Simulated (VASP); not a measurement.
Computed with PBEsol GGA, VASP's PBE PAW potentials (set 64) (plane waves; VASP). For the first row: Run with 520 eV cut-off, 8×8×8 Γ-centred mesh, Gaussian smearing of 0.050 eV, potentials In_d P.

| system | energy (eV/atom) |
|---|---|
| InP (zinc blende) | -4.5774 |
| In atom | -0.2615 |
| P atom | -1.8565 |

Atoms are spin-polarised in a large box without symmetry, with the spin fixed by Hund's rule, and may not be in the lowest state of each functional; no zero-point energy is added. Spin–orbit coupling is left out; it would lower the In atom's energy and so the cohesive energy, by an amount that matters when comparing with measurement.

What is the cohesive energy per atom of InP?

The references average (1×(-0.2615) + 1×(-1.8565))/2 = -1.0590 eV, so the cohesive energy is -1.0590 − (-4.5774) = 3.518 eV/atom. Measured: 3.470 eV/atom at 0 K (as given by Daniel Mejia-Rodriguez et al., Physical Review B (2018), arXiv:1807.09216; static lattice: zero-point vibration energy added).
